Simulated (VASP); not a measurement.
# SrCd3 (Fm-3m) in VASP: notebook

SrCd3 is run at these levels: r2SCAN; tasks: single point, relaxation of cell and atoms.

Everything below comes from runs of VASP 6.6.1. Logs are shortened: lines on timing, memory, paths and dates and some standing lists are left out, and cuts for length are marked.

### 1 The cell of the first run

The structure is cubic, space group Fm-3m (No. 225). Conventional cell: a = 7.418 Å, b = 7.418 Å, c = 7.418 Å, α = 90.00°, β = 90.00°, γ = 90.00°. Within 4.2 Å of Sr (site symmetry m-3m) lie 14 Cd at 3.21 to 3.71 Å. Within 4.2 Å of Cd (site symmetry -43m) lie 4 Sr at 3.21 Å and 10 Cd at 3.21 to 3.71 Å. Cd (site symmetry m-3m) has 8 Cd at 3.21 Å and 6 Sr at 3.71 Å within 4.2 Å.

### 2 Single point, r2SCAN

POSCAR

```
SrCd3
1.0
    0.0000000000      3.7092402034      3.7092402034
    3.7092402034      0.0000000000      3.7092402034
    3.7092402034      3.7092402034      0.0000000000
Sr Cd
1 3
Direct
    0.0000000000      0.0000000000      0.0000000000
    0.2500000000      0.2500000000      0.2500000000
    0.7500000000      0.7500000000      0.7500000000
    0.5000000000      0.5000000000      0.5000000000
```

INCAR.step1

```
PREC     = Accurate       # precision mode
ENCUT    = 520            # plane-wave cutoff, eV
ISMEAR   = -1             # smearing method
SIGMA    = 0.1            # smearing width, eV
LREAL    = False          # projectors in reciprocal space
LASPH    = True           # aspherical terms in the spheres
NELM     = 100            # most SCF steps
NBANDS   = 31             # bands
GGA      = PE             # functional
ALGO     = Normal         # electronic algorithm
EDIFF    = 1E-4           # SCF threshold, eV
LWAVE    = True           # write WAVECAR
LCHARG   = False          # write CHGCAR
```

INCAR.step2

```
PREC     = Accurate       # precision mode
ENCUT    = 520            # plane-wave cutoff, eV
EDIFF    = 1E-6           # SCF threshold, eV
ISMEAR   = -1             # smearing method
SIGMA    = 0.1            # smearing width, eV
LREAL    = False          # projectors in reciprocal space
LASPH    = True           # aspherical terms in the spheres
NELM     = 100            # most SCF steps
ALGO     = Normal         # electronic algorithm
ISIF     = 2              # what is computed and relaxed
LWAVE    = False          # write WAVECAR
LCHARG   = False          # write CHGCAR
METAGGA  = R2SCAN         # meta-GGA
LMIXTAU  = True         
NBANDS   = 31             # bands
ISTART   = 1
```

KPOINTS

```
Automatic mesh
0
Gamma
  5 5 5
```

Potentials or basis: VASP PAW PBE potentials, release 64 (Sr_sv, Cd).

Command:

```bash
$ cat potpaw_PBE.64/Sr_sv/POTCAR potpaw_PBE.64/Cd/POTCAR > POTCAR
$ cp INCAR.step1 INCAR
$ mpirun -np 1 vasp_std > vasp.out
$ cp INCAR.step2 INCAR
$ mpirun -np 1 vasp_std > vasp.out
```

OUTCAR:

```text
PREC = Accurate
   ENCUT = 520
   EDIFF = 1E-6
   ISMEAR = -1
   LREAL = False
   LASPH = True
   NELM = 100
   ISIF = 2
   METAGGA = R2SCAN
   ISTART = 1

 ion  position               nearest neighbor table
   1  0.000  0.000  0.000-   3 3.21   3 3.21   3 3.21   2 3.21   3 3.21   2 3.21   2 3.21   2 3.21
                             4 3.71   4 3.71   4 3.71   4 3.71   4 3.71   4 3.71
   2  0.250  0.250  0.250-   1 3.21   1 3.21   1 3.21   1 3.21   4 3.21   4 3.21   4 3.21   4 3.21
                             3 3.71   3 3.71   3 3.71   3 3.71   3 3.71   3 3.71
   3  0.750  0.750  0.750-   4 3.21   4 3.21   4 3.21   1 3.21   4 3.21   1 3.21   1 3.21   1 3.21
                             2 3.71   2 3.71   2 3.71   2 3.71   2 3.71   2 3.71
   4  0.500  0.500  0.500-   2 3.21   2 3.21   2 3.21   2 3.21   3 3.21   3 3.21   3 3.21   3 3.21
                             1 3.71   1 3.71   1 3.71   1 3.71   1 3.71   1 3.71

  LATTYP: Found a face centered cubic cell.
 ALAT       =     7.4184804068

  Lattice vectors:

 A1 = (   0.0000000000,   3.7092402034,   3.7092402034)
 A2 = (   3.7092402034,   0.0000000000,   3.7092402034)
 A3 = (   3.7092402034,   3.7092402034,   0.0000000000)

Analysis of symmetry for initial positions (statically):
=====================================================================
 Subroutine PRICEL returns:
 Original cell was already a primitive cell.

 Routine SETGRP: Setting up the symmetry group for a
 face centered cubic supercell.

 Subroutine GETGRP returns: Found 48 space group operations
 (whereof 48 operations were pure point group operations)
 out of a pool of 48 trial point group operations.

The static configuration has the point symmetry O_h .

Analysis of symmetry for dynamics (positions and initial velocities):
=====================================================================
 Subroutine PRICEL returns:
 Original cell was already a primitive cell.

 Routine SETGRP: Setting up the symmetry group for a
 face centered cubic supercell.

 Subroutine GETGRP returns: Found 48 space group operations
 (whereof 48 operations were pure point group operations)
 out of a pool of 48 trial point group operations.

The dynamic configuration has the point symmetry O_h .

 Subroutine INISYM returns: Found 48 space group operations
 (whereof 48 operations are pure point group operations),
 and found     1 'primitive' translations

----------------------------------------------------------------------------------------

                                     Primitive cell

  volume of cell :     102.0669

  direct lattice vectors                    reciprocal lattice vectors
     0.000000000  3.709240203  3.709240203    -0.134798496  0.134798496  0.134798496
     3.709240203  0.000000000  3.709240203     0.134798496 -0.134798496  0.134798496
     3.709240203  3.709240203  0.000000000     0.134798496  0.134798496 -0.134798496

  length of vectors
     5.245657802  5.245657802  5.245657802     0.233477844  0.233477844  0.233477844

  position of ions in fractional coordinates (direct lattice)
     0.000000000  0.000000000  0.000000000
     0.250000000  0.250000000  0.250000000
     0.750000000  0.750000000  0.750000000
     0.500000000  0.500000000  0.500000000

  ion indices of the primitive-cell ions
   primitive index   ion index
                 1           1
                 2           2
                 3           3
                 4           4

----------------------------------------------------------------------------------------

 KPOINTS: Automatic mesh

Automatic generation of k-mesh.
 Grid dimensions read from file:
 generate k-points for:    5    5    5

 Generating k-lattice:

  Cartesian coordinates                     Fractional coordinates (reciprocal lattice)
    -0.026959699  0.026959699  0.026959699     0.200000000  0.000000000  0.000000000
     0.026959699 -0.026959699  0.026959699     0.000000000  0.200000000  0.000000000
     0.026959699  0.026959699 -0.026959699     0.000000000  0.000000000  0.200000000

  Length of vectors
     0.046695569  0.046695569  0.046695569

  Shift w.r.t. Gamma in fractional coordinates (k-lattice)
     0.000000000  0.000000000  0.000000000

 Subroutine IBZKPT returns following result:
 ===========================================

 Found     10 irreducible k-points:

 Following reciprocal coordinates:
            Coordinates               Weight
  0.000000  0.000000  0.000000      1.000000
  0.200000  0.000000  0.000000      8.000000
  0.400000  0.000000  0.000000      8.000000
  0.200000  0.200000  0.000000      6.000000
  0.400000  0.200000  0.000000     24.000000
 -0.400000  0.200000  0.000000     24.000000
 -0.200000  0.200000  0.000000     12.000000
  0.400000  0.400000  0.000000      6.000000
 -0.400000  0.400000  0.000000     12.000000
 -0.400000  0.400000  0.200000     24.000000
   k-points           NKPTS =     10   k-points in BZ     NKDIM =     10   number of bands    NBANDS=     31
   number of dos      NEDOS =    301   number of ions     NIONS =      4
   total plane-waves  NPLWV =  64000
   dimension x,y,z NGX =    40 NGY =   40 NGZ =   40
   dimension x,y,z NGXF=    80 NGYF=   80 NGZF=   80
   ions per type =               1   3
   NGX,Y,Z   is equivalent  to a cutoff of  12.68, 12.68, 12.68 a.u.
   NGXF,Y,Z  is equivalent  to a cutoff of  25.35, 25.35, 25.35 a.u.
 SYSTEM =  unknown system
   PREC   = accura    normal or accurate (medium, high low for compatibility)
   ISTART =      1    job   : 0-new  1-cont  2-samecut
   ICHARG =      0    charge: 1-file 2-atom 10-const
   ISPIN  =      1    spin polarized calculation?
   LNONCOLLINEAR =      F non collinear calculations
   LSORBIT =      F    spin-orbit coupling
   LASPH  =      T    aspherical Exc in radial PAW
   ENCUT  =  520.0 eV  38.22 Ry    6.18 a.u.   9.75  9.75  9.75*2*pi/ulx,y,z
   NELM   =    100;   NELMIN=  2; NELMDL=  0     # of ELM steps
   EDIFF  = 0.1E-05   stopping-criterion for ELM
   LREAL  =      F    real-space projection
   EDIFFG = 0.1E-04   stopping-criterion for IOM
   NSW    =      0    number of steps for IOM
   IBRION =     -1    ionic relax: 0-MD 1-quasi-New 2-CG
   NFREE  =      0    steps in history (QN), initial steepest desc. (CG)
   ISIF   =      2    stress and relaxation
   ISYM   =      2    0-nonsym 1-usesym 2-fastsym
   POTIM  = 0.5000    time-step for ionic-motion
   TEBEG  =    0.0;   TEEND  =   0.0 temperature during run
   PSTRESS=    0.0 pullay stress
   NELECT =      46.0000    total number of electrons
   NUPDOWN=      -1.0000    fix difference up-down
   EMIN   =  10.00;   EMAX   =-10.00  energy-range for DOS
   EFERMI =   0.00;   METHOD = LEGACY
   ISMEAR =    -1;   SIGMA  =   0.10  broadening in eV -4-tet -1-fermi 0-gaus
   EFERMI_NEDOS =   21; number of points for ismear=-14 and -15
   IALGO  =     38    algorithm
   IMIX   =      4    mixing-type and parameters
     AMIX     =   0.40;   BMIX     =  1.00
     AMIX_MAG =   1.60;   BMIX_MAG =  1.00
  volume/ion in A,a.u.               =      25.52       172.20
  Fermi-wavevector in a.u.,A,eV,Ry     =   1.255160  2.371909 21.434987  1.575427
  Thomas-Fermi vector in A             =   2.388930
   LORBIT       =      0    0 simple, 1 ext, 2 COOP (PROOUT), +10 PAW based schemes
   METAGGA = R2SCAN    functional components
   LHFCALC =     F    Hartree Fock is set to
   AEXX    =    0.0000 exact exchange contribution
   IVDW    =     0    specifies the selected vdW correction
   LEPSILON=     F    determine dielectric tensor
   LRPA    =     F    only Hartree local field effects (RPA)
 non-spin polarized calculation
  energy-cutoff  :      520.00
  volume of cell :      102.07
 maximum number of plane-waves:      2766
   NGX = 19   NGY = 19   NGZ = 19

 number of electron      46.0000003 magnetization

 Free energy of the ion-electron system (eV)
  ---------------------------------------------------
  ext. energy  EPLUGINS =         0.00000000
  ---------------------------------------------------
  free energy    TOTEN  =       -76.36801801 eV

  energy without entropy =      -76.31711048  energy(sigma->0) =      -76.34256425

 E-fermi :   2.6132     XC(G=0): -10.8866

 val. band max:        2.3707545463   @ k =   0.4000   0.0000   0.0000
 cond. band min:       2.6840147161   @ k =   0.2000   0.0000   0.0000
 fundamental gap:      0.3132601698
 Fermi energy:         2.6131760468

 k-point     1 :       0.0000    0.0000    0.0000
  band No.  band energies     occupation
      1     -34.3301      2.00000
      2     -15.8186      2.00000
      3     -15.8186      2.00000
      4     -15.8186      2.00000
      5      -6.9557      2.00000
      6      -6.9557      2.00000
[... 23 lines left out ...]
     30       6.0917      0.00000
     31       8.8249      0.00000

 k-point     2 :       0.2000    0.0000    0.0000
  band No.  band energies     occupation
      1     -34.3297      2.00000
      2     -15.8310      2.00000
      3     -15.8199      2.00000
      4     -15.8199      2.00000
      5      -6.8850      2.00000
      6      -6.8850      2.00000
[... 23 lines left out ...]
     30       7.4794      0.00000
     31       8.1896      0.00000

 k-point     3 :       0.4000    0.0000    0.0000
  band No.  band energies     occupation
      1     -34.3291      2.00000
      2     -15.8504      2.00000
      3     -15.8220      2.00000
      4     -15.8220      2.00000
      5      -6.8084      2.00000
      6      -6.7906      2.00000
[... 23 lines left out ...]
     30       8.5917      0.00000
     31       9.5947      0.00000

 k-point     4 :       0.2000    0.2000    0.0000
  band No.  band energies     occupation
      1     -34.3296      2.00000
      2     -15.8326      2.00000
      3     -15.8212      2.00000
      4     -15.8212      2.00000
      5      -6.8988      2.00000
      6      -6.8353      2.00000
[... 159 lines left out ...]
     30       9.1099      0.00000
     31       9.6746      0.00000

 k-point     9 :      -0.4000    0.4000    0.0000
  band No.  band energies     occupation
      1     -34.3286      2.00000
      2     -15.8487      2.00000
      3     -15.8324      2.00000
      4     -15.8253      2.00000
      5      -6.8610      2.00000
      6      -6.8394      2.00000
[... 23 lines left out ...]
     30       9.1312      0.00000
     31       9.8417      0.00000

 k-point    10 :      -0.4000    0.4000    0.2000
  band No.  band energies     occupation
      1     -34.3287      2.00000
      2     -15.8447      2.00000
      3     -15.8342      2.00000
      4     -15.8258      2.00000
      5      -6.8488      2.00000
      6      -6.8072      2.00000
[... 23 lines left out ...]
     30       8.3693      0.00000
     31       9.9817      0.00000

------------------------ aborting loop because EDIFF is reached ----------------------------------------

  FORCE on cell =-STRESS in cart. coord.  units (eV):
  Direction    XX          YY          ZZ          XY          YZ          ZX
  --------------------------------------------------------------------------------------
  -------------------------------------------------------------------------------------
  Total        0.0916649      0.0916649      0.0916649      0.0000000      0.0000000     -0.0000000
  in kB        1.4388942      1.4388942      1.4388942      0.0000000      0.0000000     -0.0000000
  external PRESSURE =       1.4388942 kB  Pullay stress =       0.0000000 kB

 VOLUME and BASIS-vectors are now :
 -----------------------------------------------------------------------------
  energy-cutoff  :      520.00
  volume of cell :      102.07
      direct lattice vectors                 reciprocal lattice vectors
     0.000000000  3.709240203  3.709240203    -0.134798496  0.134798496  0.134798496
     3.709240203  0.000000000  3.709240203     0.134798496 -0.134798496  0.134798496
     3.709240203  3.709240203  0.000000000     0.134798496  0.134798496 -0.134798496

 POSITION                                       TOTAL-FORCE (eV/Angst)
 -----------------------------------------------------------------------------------
      0.00000      0.00000      0.00000        -0.000000     -0.000000     -0.000000
      1.85462      1.85462      1.85462         0.000000      0.000000      0.000000
      5.56386      5.56386      5.56386        -0.000000     -0.000000     -0.000000
      3.70924      3.70924      3.70924        -0.000000     -0.000000     -0.000000
 -----------------------------------------------------------------------------------
    total drift:                               -0.000000     -0.000000      0.000000

  FREE ENERGIE OF THE ION-ELECTRON SYSTEM (eV)
  ---------------------------------------------------
  free  energy   TOTEN  =       -76.3680180126 eV

  energy  without entropy=      -76.3171104794  energy(sigma->0) =      -76.34256425
```

Run time: 95 s. Hardware: 1 thread of AMD EPYC 9R45 (Zen 5), shared host; peak memory 0.23 GiB.

Results:

```yaml
Free_energy: -76.3680 eV
Pressure: 0.1 GPa
Band_gap_on_the_k_mesh: zero (bands 23 and 24 overlap by 1.28 eV)
```

Levels at points of the mesh, in eV from the Fermi level:
```
           k point  band 19  band 20  band 21  band 22  band 23  band 24  band 25  band 26  band 27  band 28
(0.00, 0.00, 0.00)    -8.74    -7.57     0.14     0.14     0.14     0.34     2.54     2.54     2.54     2.88
```

Caveat: the PAW data sets were made with another functional, which shifts forces and pressure a little.

### 3 Relaxation of cell and atoms, r2SCAN

This run uses another cell than the first one, of 25.71 Å³/atom.

POSCAR

```
SrCd3
1.0
    0.0000000000      3.7187614400      3.7187614400
    3.7187614400      0.0000000000      3.7187614400
    3.7187614400      3.7187614400      0.0000000000
Sr Cd
1 3
Direct
    0.0000000000      0.0000000000      0.0000000000
    0.2500000000      0.2500000000      0.2500000000
    0.7500000000      0.7500000000      0.7500000000
    0.5000000000      0.5000000000      0.5000000000
```

INCAR.step1

```
ALGO = Normal ; EDIFF = 1E-4
ENCUT = 600 ; GGA = PE
ISMEAR = -1 ; LASPH = T
LCHARG = F ; LREAL = F
LWAVE = T ; NELM = 100
PREC = Accurate ; SIGMA = 0.1
```

INCAR.step2

```
ALGO = Normal ; EDIFF = 1E-6
EDIFFG = -0.01 ; ENCUT = 600
IBRION = 2 ; ISIF = 3
ISMEAR = -1 ; ISTART = 1
LASPH = T ; LCHARG = F
LMIXTAU = T ; LREAL = F
LWAVE = F ; METAGGA = R2SCAN
NELM = 100 ; NSW = 60
PREC = Accurate ; SIGMA = 0.1
```

KPOINTS

```
k-points
0
Gamma
  5 5 5
```

Potentials or basis: VASP PAW PBE potentials, release 64 (Sr_sv, Cd).

Command:

```bash
$ cat potpaw_PBE.64/Sr_sv/POTCAR potpaw_PBE.64/Cd/POTCAR > POTCAR
$ cp INCAR.step1 INCAR
$ mpirun -np 1 vasp_std > vasp.out
$ cp INCAR.step2 INCAR
$ mpirun -np 1 vasp_std > vasp.out
```

Wall time 3.1 min (1 thread of AMD EPYC 9R45 (Zen 5), shared host); peak memory 0.26 GiB.

It converged, with:

```yaml
Free_energy: -76.3685 eV
Relaxed_volume: 25.57 Å³/atom
Relaxed_cell: a = 5.249 Å, b = 5.249 Å, c = 5.249 Å, α = 60.00°, β = 60.00°, γ = 60.00°
Space_group_after_relaxing_to_0.1_Å: Fm-3m (No. 225)
Energy_gained_by_relaxing: 0.1 meV/atom
Ionic_steps: 2
Pressure_after_relaxing: 0.0 GPa
Band_gap_on_the_k_mesh: zero (bands 23 and 24 overlap by 1.28 eV)
```

Step by step:
```tsv
step	energy change (eV)	largest force (eV/Å)	pressure (GPa)	volume (Å³)
1	0.0000	0.0000	-0.24	102.85
2	-0.0005	0.0000	-0.02	102.29
```

Final structure:
```xyz
4
Lattice="0.0000 3.7119 3.7119 3.7119 0.0000 3.7119 3.7119 3.7119 0.0000" Properties=species:S:1:pos:R:3 pbc="T T T"
Sr    3.7119    7.4238    3.7119
Cd    1.8560    1.8560    1.8560
Cd    5.5679    5.5679    5.5679
Cd    3.7119    3.7119    3.7119
```

Levels at points of the mesh, in eV from the Fermi level:
```csv
k point,band 21,band 22,band 23,band 24,band 25,band 26
"(0.00, 0.00, 0.00)",0.14,0.14,0.14,0.34,2.54,2.54
```

Caveat: the PAW data sets were made with another functional, which shifts forces and pressure a little.

The gap in the log of VASP goes by the Fermi energy; the results here count the filled bands.